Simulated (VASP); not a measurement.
# CoSi: structure and properties in VASP, part 5 of 8

How well does PBE + D3(BJ) + U reproduce what experiment finds for CoSi? The cell is relaxed first, and properties follow on it. The start is a cell from a database of measured crystal structures.

VASP 6.6.1; PBE with D3(BJ), DFT+U (Co d 5 eV), spin-polarised from a ferromagnetic start; plane waves and PAW (Co, Si).

Still holding for the runs below: The magnetic state follows from one typed start and may not be the lowest. The k-mesh is coarse for a metal. A U on the itinerant d states of such a compound is hard to justify; it moves the bands at the Fermi level and favours large moments.

So far. Step 3 (Second relaxation): It ends with a largest force of 0.009 eV/Å and a pressure of 0.00 GPa. The volume moved by under 0.01 %: the run met its threshold at the first step. Step 4 (Density, ELF and potential (PBE + D3(BJ) + U)): In this run the pressure is 0.01 GPa, small enough to go on.

The database entry behind the starting cell differs from later determinations by our own check (0.1 to 0.3 % short, probably kX units), so it need not match the best structure at ambient conditions.

### Step 5. Bands along the symmetry lines (PBE + D3(BJ) + U)

The mesh alone shows little of the dispersion and can miss band extrema, so KPOINTS_OPT adds a path through the symmetry points after the self-consistent cycle.

File INCAR:

```
SYSTEM = CoSi
PREC = Accurate
ENCUT = 400
EDIFF = 1E-06
NELM = 100
ISMEAR = 0
SIGMA = 0.05
LREAL = .FALSE.
ALGO = Normal
GGA = PE
IVDW = 12
NBANDS = 53
ISPIN = 2
MAGMOM = 1.128 1.128 1.128 1.128 -0.026 -0.026 -0.026 -0.026
LDAU = .TRUE.
LDAUTYPE = 2
LDAUL = 2 -1
LDAUU = 5 0
LDAUJ = 0 0
LDAUPRINT = 1
LASPH = .TRUE.
LMAXMIX = 4
LORBIT = 11
LWAVE = .FALSE.
LCHARG = .FALSE.
KPAR = 4
```

File POSCAR:

```
CoSi
1.0
    4.3984237594      0.0000000000      0.0000000000
    0.0000000000      4.3984237594      0.0000000000
    0.0000000000      0.0000000000      4.3984237594
Co Si
4 4
Direct
    0.1400591412      0.1400591412      0.1400591412
    0.3599408588      0.8599408588      0.6400591412
    0.6400591412      0.3599408588      0.8599408588
    0.8599408588      0.6400591412      0.3599408588
    0.8440961369      0.8440961369      0.8440961369
    0.6559038631      0.1559038631      0.3440961369
    0.3440961369      0.6559038631      0.1559038631
    0.1559038631      0.3440961369      0.6559038631
```

File KPOINTS:

```
Automatic mesh
0
Gamma
5 5 5
0 0 0
```

File KPOINTS_OPT:

```
Line mode
12
Line-mode
Reciprocal
  0.00000000   0.00000000   0.00000000 GAMMA
  0.00000000   0.50000000   0.00000000 X

  0.00000000   0.50000000   0.00000000 X
  0.50000000   0.50000000   0.00000000 M

  0.50000000   0.50000000   0.00000000 M
  0.00000000   0.00000000   0.00000000 GAMMA

  0.00000000   0.00000000   0.00000000 GAMMA
  0.50000000   0.50000000   0.50000000 R

  0.50000000   0.50000000   0.50000000 R
  0.00000000   0.50000000   0.00000000 X

  0.50000000   0.50000000   0.00000000 M
  0.50000000   0.50000000   0.50000000 R
```

Potentials, in the order of the species: Co and Si (PBE family, release 64).

The run is started by

```console
> mpirun -np 4 vasp_std
```

The program printed:

```text
[... set-up lines as in an earlier step ...]
 entering main loop
       N       E                     dE             d eps       ncg     rms          rms(c)
DAV:   1     0.340189140863E+03    0.34019E+03   -0.16544E+04  2332   0.924E+02
DAV:   2    -0.521892627091E+01   -0.34541E+03   -0.31211E+03  2356   0.244E+02
DAV:   3    -0.390126751025E+02   -0.33794E+02   -0.31328E+02  2551   0.863E+01
DAV:   4    -0.399357890885E+02   -0.92311E+00   -0.91797E+00  2744   0.146E+01
DAV:   5    -0.399595738614E+02   -0.23785E-01   -0.23779E-01  2993   0.203E+00    0.269E+01
DAV:   6    -0.425049234257E+02   -0.25453E+01   -0.20989E+01  2736   0.691E+01    0.185E+01
DAV:   7    -0.374193488266E+02    0.50856E+01   -0.12701E+01  2874   0.513E+01    0.829E+00
DAV:   8    -0.374322477923E+02   -0.12899E-01   -0.66025E-01  3627   0.666E+00    0.416E+00
DAV:   9    -0.375179217944E+02   -0.85674E-01   -0.12702E-01  3544   0.302E+00    0.243E+00
DAV:  10    -0.376401066780E+02   -0.12218E+00   -0.50345E-02  3570   0.243E+00    0.272E+00
DAV:  11    -0.375837071769E+02    0.56400E-01   -0.21173E-02  3107   0.164E+00    0.259E+00
DAV:  12    -0.374713185360E+02    0.11239E+00   -0.30185E-02  3550   0.261E+00    0.239E+00
DAV:  13    -0.372478923813E+02    0.22343E+00   -0.96641E-02  3536   0.460E+00    0.306E+00
DAV:  14    -0.377278785436E+02   -0.47999E+00   -0.35645E-01  3151   0.114E+01    0.213E+00
DAV:  15    -0.377236100131E+02    0.42685E-02   -0.43090E-01  3645   0.740E+00    0.263E+00
DAV:  16    -0.377919349550E+02   -0.68325E-01   -0.14028E-01  3217   0.717E+00    0.138E+00
DAV:  17    -0.378167582066E+02   -0.24823E-01   -0.45717E-02  3031   0.470E+00    0.134E+00
DAV:  18    -0.378394277001E+02   -0.22669E-01   -0.20519E-02  3075   0.280E+00    0.339E-01
DAV:  19    -0.378414897817E+02   -0.20621E-02   -0.79736E-03  2840   0.560E-01    0.311E-01
DAV:  20    -0.378425076992E+02   -0.10179E-02   -0.51123E-04  2802   0.191E-01    0.241E-01
DAV:  21    -0.378436686215E+02   -0.11609E-02   -0.58704E-04  3514   0.325E-01    0.497E-02
DAV:  22    -0.378438151768E+02   -0.14656E-03   -0.39597E-04  3730   0.161E-01    0.319E-02
DAV:  23    -0.378438560365E+02   -0.40860E-04   -0.76232E-05  3253   0.102E-01    0.243E-02
DAV:  24    -0.378438882692E+02   -0.32233E-04   -0.25457E-05  3242   0.613E-02    0.144E-02
DAV:  25    -0.378438958597E+02   -0.75905E-05   -0.22607E-05  3175   0.655E-02    0.189E-02
DAV:  26    -0.378439052084E+02   -0.93487E-05   -0.15164E-05  3081   0.380E-02    0.157E-02
DAV:  27    -0.378439103056E+02   -0.50972E-05   -0.60988E-06  2309   0.235E-02    0.446E-03
DAV:  28    -0.378439106467E+02   -0.34112E-06   -0.16570E-06  1625   0.109E-02
   1 F= -.41871015E+02 E0= -.41870259E+02  d E =-.151187E-02  mag=     3.9994
 Start KPOINTS_OPT (optional k-point list driver)
k-point batch [1-11\72]
       N       E                     dE             ncg
DAV:   1     0.868535288318E+04    0.37703E+04     2332
DAV:   2     0.497948602432E+04   -0.37059E+04     2340
DAV:   3     0.460716115627E+04   -0.37232E+03     2658
DAV:   4     0.459745812704E+04   -0.97030E+01     2712
DAV:   5     0.459717034647E+04   -0.28778E+00     3500
DAV:   6     0.459716774730E+04   -0.25992E-02     2928
DAV:   7     0.459716767869E+04   -0.68613E-04     3534
DAV:   8     0.459716767814E+04   -0.54590E-06     2000
[...]
k-point batch [67-72\72]
       N       E                     dE             ncg
DAV:   1     0.119037954670E+05   -0.47999E+04     1272
DAV:   2     0.984599388590E+04   -0.20578E+04     1272
DAV:   3     0.963969230326E+04   -0.20630E+03     1419
DAV:   4     0.963351785595E+04   -0.61744E+01     1393
DAV:   5     0.963335284712E+04   -0.16501E+00     1731
DAV:   6     0.963334990904E+04   -0.29381E-02     1667
DAV:   7     0.963334980024E+04   -0.10880E-03     1792
DAV:   8     0.963334979972E+04   -0.52169E-06     1315
```

Run time: 99 s. Hardware: 4 MPI ranks of Intel Xeon Platinum 8259CL at 2.50GHz (Skylake/Cascade Lake), shared host; peak memory 1.1 GiB; 6.5 min of CPU time.

From OUTCAR (step 5):

```text
   k-points           NKPTS =     11   k-points in BZ     NKDIM =     11   number of bands    NBANDS=     53

   NELECT =      52.0000    total number of electrons

atom =   1  type =  1  l = 2

 onsite density matrix

spin component  1

  0.8965 -0.0169 -0.0122 -0.0169  0.0004
 -0.0169  0.8965  0.0057 -0.0169 -0.0108
 -0.0122  0.0057  0.8751  0.0064 -0.0000
 -0.0169 -0.0169  0.0064  0.8965  0.0104
  0.0004 -0.0108 -0.0000  0.0104  0.8751

spin component  2

  0.6231  0.1109  0.1522  0.1109 -0.0370
  0.1109  0.6231 -0.0440  0.1109  0.1504
  0.1522 -0.0440  0.7125 -0.1082  0.0000
  0.1109  0.1109 -0.1082  0.6231 -0.1133
 -0.0370  0.1504  0.0000 -0.1133  0.7125

 occupancies and eigenvectors

  o =  0.3959  v =  0.0000  0.0000  0.0000  0.0000  0.0000  0.3693 -0.6979 -0.1624  0.3285  0.4922      0.0000  0.0000  0.0000  0.0000  0.0000  0.0000  0.0000  0.0000  0.0000  0.0000
  o =  0.3959  v =  0.0000  0.0000  0.0000  0.0000  0.0000 -0.5926 -0.0235  0.4922  0.6162  0.1624      0.0000  0.0000  0.0000  0.0000  0.0000  0.0000  0.0000  0.0000  0.0000  0.0000
  o =  0.8288  v =  0.0000  0.0000  0.0000  0.0000  0.0000 -0.0541 -0.3364 -0.3068  0.3905 -0.7983      0.0000  0.0000  0.0000  0.0000  0.0000  0.0000  0.0000  0.0000  0.0000  0.0000
  o =  0.8288  v =  0.0000  0.0000  0.0000  0.0000  0.0000  0.4197 -0.2567  0.7983 -0.1630 -0.3068      0.0000  0.0000  0.0000  0.0000  0.0000  0.0000  0.0000  0.0000  0.0000  0.0000
  o =  0.8449  v =  0.0000  0.0000  0.0000  0.0000  0.0000 -0.5774 -0.5774 -0.0000 -0.5774 -0.0000      0.0000  0.0000  0.0000  0.0000  0.0000  0.0000  0.0000  0.0000  0.0000  0.0000
  o =  0.8626  v =  0.5774  0.5774 -0.0000  0.5774  0.0000  0.0000  0.0000  0.0000  0.0000  0.0000      0.0000  0.0000  0.0000  0.0000  0.0000  0.0000  0.0000  0.0000  0.0000  0.0000
  o =  0.8700  v =  0.0180  0.2203  0.0952 -0.2383  0.9409  0.0000  0.0000  0.0000  0.0000  0.0000      0.0000  0.0000  0.0000  0.0000  0.0000  0.0000  0.0000  0.0000  0.0000  0.0000
  o =  0.8700  v = -0.2647  0.1480 -0.9409  0.1168  0.0952  0.0000  0.0000  0.0000  0.0000  0.0000      0.0000  0.0000  0.0000  0.0000  0.0000  0.0000  0.0000  0.0000  0.0000  0.0000
  o =  0.9186  v = -0.6328  0.6997  0.2600 -0.0669 -0.1949  0.0000  0.0000  0.0000  0.0000  0.0000      0.0000  0.0000  0.0000  0.0000  0.0000  0.0000  0.0000  0.0000  0.0000  0.0000
  o =  0.9186  v =  0.4426  0.3267 -0.1949 -0.7693 -0.2600  0.0000  0.0000  0.0000  0.0000  0.0000      0.0000  0.0000  0.0000  0.0000  0.0000  0.0000  0.0000  0.0000  0.0000  0.0000

atom =   2  type =  1  l = 2

 onsite density matrix

spin component  1

  0.8965  0.0169 -0.0122  0.0169  0.0004
  0.0169  0.8965 -0.0057 -0.0169  0.0108
 -0.0122 -0.0057  0.8751 -0.0064 -0.0000
  0.0169 -0.0169 -0.0064  0.8965 -0.0104
  0.0004  0.0108 -0.0000 -0.0104  0.8751

spin component  2

  0.6231 -0.1109  0.1522 -0.1109 -0.0370
 -0.1109  0.6231  0.0440  0.1109 -0.1504
  0.1522  0.0440  0.7125  0.1082  0.0000
 -0.1109  0.1109  0.1082  0.6231  0.1133
 -0.0370 -0.1504  0.0000  0.1133  0.7125

 occupancies and eigenvectors

  o =  0.3959  v =  0.0000  0.0000  0.0000  0.0000  0.0000  0.6202  0.0322 -0.5036  0.5880 -0.1226      0.0000  0.0000  0.0000  0.0000  0.0000  0.0000  0.0000  0.0000  0.0000  0.0000
  o =  0.3959  v =  0.0000  0.0000  0.0000  0.0000  0.0000 -0.3209 -0.6975  0.1226  0.3766 -0.5036      0.0000  0.0000  0.0000  0.0000  0.0000  0.0000  0.0000  0.0000  0.0000  0.0000
  o =  0.8288  v =  0.0000  0.0000  0.0000  0.0000  0.0000  0.4210  0.2472  0.8066  0.1738 -0.2843      0.0000  0.0000  0.0000  0.0000  0.0000  0.0000  0.0000  0.0000  0.0000  0.0000
  o =  0.8288  v =  0.0000  0.0000  0.0000  0.0000  0.0000 -0.0424  0.3435 -0.2843 -0.3858 -0.8066      0.0000  0.0000  0.0000  0.0000  0.0000  0.0000  0.0000  0.0000  0.0000  0.0000
  o =  0.8449  v =  0.0000  0.0000  0.0000  0.0000  0.0000  0.5774 -0.5774 -0.0000 -0.5774 -0.0000      0.0000  0.0000  0.0000  0.0000  0.0000  0.0000  0.0000  0.0000  0.0000  0.0000
[...]
o =  0.3959  v =  0.0000  0.0000  0.0000  0.0000  0.0000  0.6983 -0.3491  0.5036  0.3491 -0.1225      0.0000  0.0000  0.0000  0.0000  0.0000  0.0000  0.0000  0.0000  0.0000  0.0000
  o =  0.3959  v =  0.0000  0.0000  0.0000  0.0000  0.0000  0.0000  0.6047  0.1225  0.6047  0.5036      0.0000  0.0000  0.0000  0.0000  0.0000  0.0000  0.0000  0.0000  0.0000  0.0000
  o =  0.8288  v =  0.0000  0.0000  0.0000  0.0000  0.0000  0.3920 -0.0580 -0.8459  0.3340 -0.1256      0.0000  0.0000  0.0000  0.0000  0.0000  0.0000  0.0000  0.0000  0.0000  0.0000
  o =  0.8288  v =  0.0000  0.0000  0.0000  0.0000  0.0000  0.1594 -0.4192 -0.1256 -0.2598  0.8459      0.0000  0.0000  0.0000  0.0000  0.0000  0.0000  0.0000  0.0000  0.0000  0.0000
  o =  0.8449  v =  0.0000  0.0000  0.0000  0.0000  0.0000  0.5774  0.5774  0.0000 -0.5774 -0.0000      0.0000  0.0000  0.0000  0.0000  0.0000  0.0000  0.0000  0.0000  0.0000  0.0000
  o =  0.8626  v =  0.5774  0.5774  0.0000 -0.5774  0.0000  0.0000  0.0000  0.0000  0.0000  0.0000      0.0000  0.0000  0.0000  0.0000  0.0000  0.0000  0.0000  0.0000  0.0000  0.0000
  o =  0.8700  v = -0.2647  0.1489  0.9405 -0.1158 -0.0992  0.0000  0.0000  0.0000  0.0000  0.0000      0.0000  0.0000  0.0000  0.0000  0.0000  0.0000  0.0000  0.0000  0.0000  0.0000
  o =  0.8700  v = -0.0191 -0.2197  0.0992 -0.2388  0.9405  0.0000  0.0000  0.0000  0.0000  0.0000      0.0000  0.0000  0.0000  0.0000  0.0000  0.0000  0.0000  0.0000  0.0000  0.0000
  o =  0.9186  v = -0.7687  0.4477 -0.3223 -0.3210  0.0414  0.0000  0.0000  0.0000  0.0000  0.0000      0.0000  0.0000  0.0000  0.0000  0.0000  0.0000  0.0000  0.0000  0.0000  0.0000
  o =  0.9186  v = -0.0732 -0.6291 -0.0414 -0.7023 -0.3223  0.0000  0.0000  0.0000  0.0000  0.0000      0.0000  0.0000  0.0000  0.0000  0.0000  0.0000  0.0000  0.0000  0.0000  0.0000

 E-fermi :  13.0434

 spin component 1
 k-point     1 :       0.0000    0.0000    0.0000
  band No.  band energies     occupation
    ...
     23       9.9431      1.00000
     24       9.9431      1.00000
     25      10.6131      1.00000
     26      10.6131      1.00000
     27      10.6131      1.00000
     28      14.2087      0.00000
     29      14.2087      0.00000
     30      14.2087      0.00000
     31      14.4851      0.00000
     32      14.4851      0.00000
    ...

 k-point     2 :       0.2000    0.0000    0.0000
  band No.  band energies     occupation
    ...
     23       9.8450      1.00000
     24       9.9590      1.00000
     25      10.4711      1.00000
     26      10.5929      1.00000
     27      11.7782      1.00000
     28      13.1315      0.00631
     29      13.1477      0.00158
     30      13.5508      0.00000
     31      14.0195      0.00000
     32      15.2838      0.00000
    ...

 Edisp (eV)   -4.02710

  Total      -0.01272    -0.01272    -0.01272    -0.00000     0.00000     0.00000
  in kB      -0.23947    -0.23947    -0.23947    -0.00000     0.00000     0.00000
  external pressure =       -0.24 kB  Pullay stress =        0.00 kB

 POSITION                                       TOTAL-FORCE (eV/Angst)
 -----------------------------------------------------------------------------------
      0.61604      0.61604      0.61604         0.005405      0.005405      0.005405
      1.58317      3.78238      2.81525        -0.005405     -0.005405      0.005405
      2.81525      1.58317      3.78238         0.005405     -0.005405     -0.005405
      3.78238      2.81525      1.58317        -0.005405      0.005405     -0.005405
      3.71269      3.71269      3.71269        -0.000930     -0.000930     -0.000930
      2.88494      0.68573      1.51348         0.000930      0.000930     -0.000930
      1.51348      2.88494      0.68573        -0.000930      0.000930      0.000930
      0.68573      1.51348      2.88494         0.000930     -0.000930      0.000930
 -----------------------------------------------------------------------------------
    total drift:                                0.000001      0.000001      0.000000

  FREE ENERGIE OF THE ION-ELECTRON SYSTEM (eV)
  ---------------------------------------------------
  free  energy   TOTEN  =       -41.8710153474 eV

  energy  without entropy=      -41.8695034803  energy(sigma->0) =      -41.87025941

 magnetization (x)
# of ion       s       p       d       tot
------------------------------------------
    1       -0.001  -0.017   1.147   1.128
    2       -0.001  -0.017   1.147   1.128
    3       -0.001  -0.017   1.147   1.128
    4       -0.001  -0.017   1.147   1.128
    5        0.001  -0.027   0.000  -0.026
    6        0.001  -0.027   0.000  -0.026
    7        0.001  -0.027   0.000  -0.026
    8        0.001  -0.027   0.000  -0.026
--------------------------------------------------
tot         -0.000  -0.177   4.586   4.409

[... 9 parts as in an earlier step ...]

[... 12 further parts left out ...]
```

Numbers from this step:

| Property | Result |
| --- | --- |
| SCF cycles | 28 |
| bands | 53 |
| pressure | -0.02395 GPa |
| moment of the cell, from the last line of the log | 3.999 μB |

Spin up. The electronic bands at the labelled points (eV, zero at the Fermi level; # counts the bands kept):

| point | #23 | #24 | #25 | #26 | #27 | #28 | #29 | #30 |
| --- | --- | --- | --- | --- | --- | --- | --- | --- |
| Γ | -2.43 | -2.43 | -2.43 | 1.17 | 1.17 | 1.17 | 1.44 | 1.44 |
| 0.45 of the way | -2.61 | -2.44 | -1.09 | -0.06 | 0.01 | 0.37 | 0.95 | 2.34 |
| X | -2.54 | -2.54 | -1.06 | -1.06 | -0.37 | -0.37 | 3.19 | 3.19 |
| 0.45 of the way | -2.65 | -2.65 | -1.10 | -1.10 | 0.77 | 0.77 | 1.66 | 1.66 |
| M | -1.98 | -1.98 | -1.58 | -1.58 | 0.39 | 0.39 | 1.07 | 1.07 |
| 0.45 of the way | -2.89 | -2.53 | -1.12 | -0.15 | 0.39 | 0.69 | 1.08 | 1.62 |
| Γ | -2.43 | -2.43 | -2.43 | 1.17 | 1.17 | 1.17 | 1.44 | 1.44 |
| 0.45 of the way | -2.60 | -2.59 | -1.77 | -0.13 | 0.09 | 1.18 | 1.93 | 2.24 |
| R | -2.92 | -2.92 | -2.92 | -2.92 | 4.76 | 4.76 | 4.76 | 4.76 |
| 0.45 of the way | -3.12 | -3.12 | -1.58 | -1.58 | 1.44 | 1.44 | 2.72 | 2.72 |
| X | -2.54 | -2.54 | -1.06 | -1.06 | -0.37 | -0.37 | 3.19 | 3.19 |
| jump to M | -1.98 | -1.98 | -1.58 | -1.58 | 0.39 | 0.39 | 1.07 | 1.07 |
| 0.45 of the way | -2.76 | -2.76 | -2.14 | -2.14 | 1.85 | 1.85 | 2.77 | 2.77 |
| R | -2.92 | -2.92 | -2.92 | -2.92 | 4.76 | 4.76 | 4.76 | 4.76 |

Of the projections kept (Co, Si), the largest for each band there; the rest of the weight can lie on other orbitals:

| point | #23 | #24 | #25 | #26 | #27 | #28 | #29 | #30 |
| --- | --- | --- | --- | --- | --- | --- | --- | --- |
| Γ | Co 0.91 | Co 0.91 | Co 0.91 | Co 0.51 | Co 0.51 | Co 0.51 | Co 0.63 | Co 0.63 |
| X | Co 0.90 | Co 0.90 | Co 0.83 | Co 0.83 | Co 0.78 | Co 0.78 | Co 0.60 | Co 0.60 |
| M | Co 0.77 | Co 0.77 | Co 0.79 | Co 0.79 | Co 0.71 | Co 0.71 | Co 0.74 | Co 0.74 |
| Γ | Co 0.91 | Co 0.91 | Co 0.91 | Co 0.51 | Co 0.51 | Co 0.51 | Co 0.63 | Co 0.63 |
| R | Co 0.94 | Co 0.94 | Co 0.94 | Co 0.94 | Si 0.76 | Si 0.76 | Si 0.76 | Si 0.76 |
| X | Co 0.90 | Co 0.90 | Co 0.83 | Co 0.83 | Co 0.78 | Co 0.78 | Co 0.60 | Co 0.60 |

Spin down. The electronic bands at the labelled points (eV, zero at the Fermi level; v1 is the highest filled band, c1 the lowest empty one):

| point | v4 | v3 | v2 | v1 | c1 | c2 | c3 | c4 |
| --- | --- | --- | --- | --- | --- | --- | --- | --- |
| Γ | -2.06 | -1.75 | -1.75 | -1.75 | 0.53 | 0.53 | 0.53 | 1.88 |
| 0.45 of the way | -2.16 | -2.04 | -1.82 | -1.46 | 0.46 | 0.53 | 0.85 | 1.36 |
| X | -2.09 | -2.09 | -1.83 | -1.83 | 0.50 | 0.50 | 0.91 | 0.91 |
| 0.45 of the way | -2.10 | -2.10 | -1.70 | -1.70 | 0.60 | 0.60 | 1.05 | 1.05 |
| M | -1.99 | -1.99 | -1.75 | -1.75 | 0.70 | 0.70 | 1.12 | 1.12 |
| 0.45 of the way | -2.29 | -1.99 | -1.91 | -1.42 | 0.48 | 0.71 | 1.19 | 1.43 |
| Γ | -2.06 | -1.75 | -1.75 | -1.75 | 0.53 | 0.53 | 0.53 | 1.88 |
| 0.45 of the way | -2.19 | -2.09 | -1.84 | -1.25 | 0.51 | 0.78 | 0.89 | 1.41 |
| R | -1.54 | -1.54 | -1.54 | -1.54 | 0.82 | 0.82 | 0.82 | 0.82 |
| 0.45 of the way | -1.86 | -1.86 | -1.52 | -1.52 | 0.64 | 0.64 | 1.13 | 1.13 |
| X | -2.09 | -2.09 | -1.83 | -1.83 | 0.50 | 0.50 | 0.91 | 0.91 |
| jump to M | -1.99 | -1.99 | -1.75 | -1.75 | 0.70 | 0.70 | 1.12 | 1.12 |
| 0.45 of the way | -1.76 | -1.76 | -1.56 | -1.56 | 0.69 | 0.69 | 1.03 | 1.03 |
| R | -1.54 | -1.54 | -1.54 | -1.54 | 0.82 | 0.82 | 0.82 | 0.82 |

Of the projections kept (Co, Si), the largest for each band there; the rest of the weight can lie on other orbitals:

| point | v4 | v3 | v2 | v1 | c1 | c2 | c3 | c4 |
| --- | --- | --- | --- | --- | --- | --- | --- | --- |
| Γ | Co 0.97 | Co 0.96 | Co 0.96 | Co 0.96 | Co 0.95 | Co 0.95 | Co 0.95 | Co 0.62 |
| X | Co 0.94 | Co 0.94 | Co 0.97 | Co 0.97 | Co 0.96 | Co 0.96 | Co 0.90 | Co 0.90 |
| M | Co 0.95 | Co 0.95 | Co 0.94 | Co 0.94 | Co 0.95 | Co 0.95 | Co 0.92 | Co 0.92 |
| Γ | Co 0.97 | Co 0.96 | Co 0.96 | Co 0.96 | Co 0.95 | Co 0.95 | Co 0.95 | Co 0.62 |
| R | Co 0.99 | Co 0.99 | Co 0.99 | Co 0.99 | Co 0.96 | Co 0.96 | Co 0.96 | Co 0.96 |
| X | Co 0.94 | Co 0.94 | Co 0.97 | Co 0.97 | Co 0.96 | Co 0.96 | Co 0.90 | Co 0.90 |

There is no gap at this level.

Spin up: of the bands kept, 3 cross the Fermi level on this path. Spin down: The path shows an indirect gap of 1.68 eV (valence top between Γ and R, conduction bottom between Γ and X). The least direct gap is 1.72 eV.

(Continued in part 6 of 8.)

[Lines on the potential files, build, host, timing and source positions are cut from VASP's logs without a mark.]

[Logs are printed without paths, hosts, clocks, repeated set-up lines and the standing remarks that a program may print on its own settings, such as how far it seeks lower states.]

[Hosts, paths, dates, database ids (printed as entryN), source tags and the programs' standing remarks are cut or masked in the printed files.]

[A measured line is paired with the nearest computed mode of its activity, which favours agreement.]

[In band tables of VASP the shares of atoms and orbitals are scaled to a sum of 1 inside the atoms' spheres.]
